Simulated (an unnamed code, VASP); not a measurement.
## Bi2Se3 (Paraguanajuatite): VASP beside the unnamed code

Aim: how closely do two programs agree when they are given the same cell, functional and k mesh? The cell is taken from a series of runs on this material, whose earlier steps may have relaxed, scaled, displaced or heated it; both programs get it as it stands.

Main program and level: unnamed code; plane waves, with VASP 6.6.1 beside it; HSE06.

## Step 1: Starting point

Symmetry: R-3m, No. 166, trigonal system. Conventional cell: a = 4.143 Å, b = 4.143 Å, c = 28.636 Å, α = 90.00°, β = 90.00°, γ = 120.00°. Bi has 6 Se at 2.85 to 3.07 Å nearest. Nearest to Se lie 6 Bi at 3.07 Å. Se has 3 Bi at 2.85 Å nearest. Farther neighbours and most contacts between anions are not listed.

Coordinates:

```xyz
5
Lattice="2.0715 1.1960 9.5453 -2.0715 1.1960 9.5453 0.0000 -2.3920 9.5453" Properties=species:S:1:pos:R:3 pbc="T T T"
Bi    0.0000    0.0000   11.4773
Bi    0.0000    0.0000   17.1587
Se    0.0000    0.0000    0.0000
Se    0.0000    0.0000    6.0622
Se    0.0000    0.0000   22.5738
```

## Step 2: VASP: single point, HSE06

With cell and atoms fixed, the geometry can't cause a difference; cores, projectors, grids and the points listed under the comparison can.

Lines of VASP's logs that name or quote its potential files are left out.

The run reads the wave functions of an earlier VASP run, which isn't shown here.

INCAR

```
SYSTEM = Bi2Se3
PREC = Accurate
ENCUT = 400
EDIFF = 1E-06
NELM = 100
ISMEAR = 0
SIGMA = 0.01
LREAL = .FALSE.
ALGO = Normal
LHFCALC = .TRUE.
AEXX = 0.25
GGA = PE
HFSCREEN = 0.208
LASPH = .TRUE.
NBANDS = 30
PRECFOCK = Fast
LORBIT = 11
LWAVE = .FALSE.
LCHARG = .FALSE.
KPAR = 8
NCORE = 2
ISIF = 2
```

POSCAR

```
Bi2Se3
1.0
    2.0715000000      1.1959810826      9.5453333333
   -2.0715000000      1.1959810826      9.5453333333
    0.0000000000     -2.3919621653      9.5453333333
Bi Se
2 3
Direct
    0.4008000000      0.4008000000      0.4008000000
    0.5992000000      0.5992000000      0.5992000000
    0.0000000000      0.0000000000      0.0000000000
    0.2117000000      0.2117000000      0.2117000000
    0.7883000000      0.7883000000      0.7883000000
```

KPOINTS

```
Automatic mesh
0
Gamma
4 4 4
0 0 0
```

Potentials, in the order of the species: Bi_d and Se (PBE family, release 64).

On the command line:

```
mpirun -np 16 vasp_std
```

Numbers of over 12 decimals in the logs are rounded to 6 here.

The program printed:

```text
[banner, memory and clock lines left out]
running   16 mpi-ranks, on    1 nodes
 distrk:  each k-point on    2 cores,    8 groups
 distr:  one band on    2 cores,    1 groups

 POSCAR found type information on POSCAR BiSe
 POSCAR found :  2 types and       5 ions
 LDA part: xc-table for (Slater+PW92), standard interpolation
 found WAVECAR, reading the header
 POSCAR, INCAR and KPOINTS ok, starting setup
 FFT: planning ... GRIDC
 FFT: planning ... GRID_SOFT
 FFT: planning ... GRID
 reading WAVECAR
 the WAVECAR file was read successfully
 initial charge from wavefunction
 entering main loop
       N       E                     dE             d eps       ncg     rms          rms(c)
DAV:   1    -0.243712446131E+02   -0.24371E+02   -0.10188E+00   786   0.822E+00    0.233E+00
DAV:   2    -0.243877680627E+02   -0.16523E-01   -0.97514E-02   872   0.158E+00    0.148E+00
DAV:   3    -0.243846872983E+02    0.30808E-02   -0.99786E-03  1152   0.575E-01    0.891E-01
DAV:   4    -0.243842931126E+02    0.39419E-03   -0.14753E-03   946   0.217E-01    0.516E-01
DAV:   5    -0.243840681901E+02    0.22492E-03   -0.28654E-04  1000   0.126E-01    0.287E-01
DAV:   7    -0.243839784072E+02    0.21680E-04   -0.23756E-05   770   0.280E-02    0.782E-02
DAV:   8    -0.243839741461E+02    0.42611E-05   -0.10425E-05   766   0.177E-02    0.403E-02
DAV:   9    -0.243839745071E+02   -0.36096E-06   -0.23416E-06   686   0.106E-02
   1 F= -.24383975E+02 E0= -.24383975E+02  d E =-.648278E-12
```

From OUTCAR (step 2):

```text
ion  position               nearest neighbor table
   1  0.401  0.401  0.401-   5 2.85   5 2.85   5 2.85   3 3.07   3 3.07   3 3.07
   2  0.599  0.599  0.599-   4 2.85   4 2.85   4 2.85   3 3.07   3 3.07   3 3.07
   3  0.000  0.000  0.000-   2 3.07   2 3.07   1 3.07   1 3.07   2 3.07   1 3.07
   4  0.212  0.212  0.212-   2 2.85   2 2.85   2 2.85
   5  0.788  0.788  0.788-   1 2.85   1 2.85   1 2.85

  LATTYP: Found a trigonal (rhomboedric) cell.
 ALAT       =     9.8404710987
 COS(alpha) =     0.9113725833

 Subroutine GETGRP returns: Found 12 space group operations
 (whereof 12 operations were pure point group operations)

The static configuration has the point symmetry D_3d.

 Found     13 irreducible k-points:

   k-points           NKPTS =     13   k-points in BZ     NKDIM =     64   number of bands    NBANDS=     30

   dimension x,y,z NGX =    64 NGY =   64 NGZ =   64
   dimension x,y,z NGXF=   128 NGYF=  128 NGZF=  128

   ENCUT  =  400.0 eV  29.40 Ry    5.42 a.u.  16.05 16.05 16.05*2*pi/ulx,y,z

   NELECT =      48.0000    total number of electrons

 k-points in reciprocal lattice and weights: Automatic mesh
   0.00000000  0.00000000  0.00000000       0.016
   0.25000000  0.00000000 -0.00000000       0.094
   0.50000000  0.00000000 -0.00000000       0.047
   0.25000000  0.25000000 -0.00000000       0.094
   0.50000000  0.25000000 -0.00000000       0.188
  -0.25000000  0.25000000  0.00000000       0.094
   0.50000000  0.50000000 -0.00000000       0.047
   0.25000000  0.25000000  0.25000000       0.031
   0.50000000  0.25000000  0.25000000       0.094
  -0.25000000  0.25000000  0.25000000       0.094
   0.50000000  0.50000000  0.25000000       0.094
  -0.25000000  0.50000000  0.25000000       0.094
   0.50000000  0.50000000  0.50000000       0.016

  exchange ACFDT corr.  =         0.00000000  see jH, gK, PRB 81, 115126

 average (electrostatic) potential at core
       1-100.4566       2-100.4566       3 -49.3247       4 -49.5071       5 -49.5071

 E-fermi :   4.6788

 k-point     1 :       0.0000    0.0000    0.0000
  band No.  band energies     occupation
    ...
     20       2.4896      2.00000
     21       2.4896      2.00000
     22       3.1859      2.00000
     23       3.1859      2.00000
     24       4.6355      2.00000
     25       5.2931      0.00000
     26       6.4814      0.00000
     27       6.4814      0.00000
     28       7.3008      0.00000
     29       7.9395      0.00000
    ...

 k-point     2 :       0.2500    0.0000   -0.0000
  band No.  band energies     occupation
    ...
     20       1.9578      2.00000
     21       2.6582      2.00000
     22       3.1491      2.00000
     23       3.3044      2.00000
     24       4.0485      2.00000
     25       6.3087      0.00000
     26       7.1116      0.00000
     27       7.3372      0.00000
     28       7.9858      0.00000
     29       8.4142      0.00000
    ...

 k-point     3 :       0.5000    0.0000   -0.0000
  band No.  band energies     occupation
    ...
     20       1.2308      2.00000
     21       1.3095      2.00000
     22       2.2152      2.00000
     23       3.1558      2.00000
     24       4.0028      2.00000
     25       5.9356      0.00000
     26       7.0538      0.00000
     27       8.1933      0.00000
     28       8.3865      0.00000
     29       9.2702      0.00000
    ...

  Total        0.2858947      0.2858947      0.4023013      0.0000000     -0.0000000      0.0000000
  in kB        3.2282343      3.2282343      4.5426623      0.0000000     -0.0000000      0.0000000
  external PRESSURE =       3.6663770 kB  Pullay stress =       0.0000000 kB

  energy-cutoff  :      400.00
  volume of cell :      141.89
      direct lattice vectors                 reciprocal lattice vectors
     2.071500000  1.195981083  9.545333333     0.241370987  0.139355604  0.034921078
    -2.071500000  1.195981083  9.545333333    -0.241370987  0.139355604  0.034921078
     0.000000000 -2.391962165  9.545333333     0.000000000 -0.278711209  0.034921078

 POSITION                                       TOTAL-FORCE (eV/Angst)
 -----------------------------------------------------------------------------------
      0.00000     -0.00000     11.47731         0.000000      0.000000     -0.009487
      0.00000     -0.00000     17.15869         0.000000     -0.000000      0.009487
      0.00000      0.00000      0.00000         0.000000     -0.000000      0.000000
      0.00000     -0.00000      6.06224         0.000000     -0.000000      0.214377
      0.00000     -0.00000     22.57376         0.000000      0.000000     -0.214377
 -----------------------------------------------------------------------------------
    total drift:                                0.000000      0.000000      0.000004

  FREE ENERGIE OF THE ION-ELECTRON SYSTEM (eV)
  ---------------------------------------------------
  free  energy   TOTEN  =       -24.3839745071 eV

  energy  without entropy=      -24.3839745071  energy(sigma->0) =      -24.38397451

 total charge
# of ion       s       p       d       tot
------------------------------------------
    1        1.673   1.022   9.967  12.662
    2        1.673   1.022   9.967  12.662
    3        1.479   2.378   0.020   3.876
    4        1.502   2.310   0.023   3.835
    5        1.502   2.310   0.023   3.835
--------------------------------------------------
tot          7.829   9.043  19.999  36.870

[... 3 further parts left out ...]
```

The run ends at a pressure of 0.37 GPa, with forces up to 0.21 eV/Å.

(Part 1 of 2 ends here.)

[Lines on the potential files, build, host, timing and source positions are cut from VASP's logs without a mark.]

[Logs are printed without paths, hosts, clocks, repeated set-up lines and the standing remarks that a program may print on its own settings, such as how far it seeks lower states.]

[Hosts, paths, dates, database ids (printed as entryN), source tags and the programs' standing remarks are cut or masked in the printed files.]

[VASP runs that did not converge can be left out without a line of their own.]
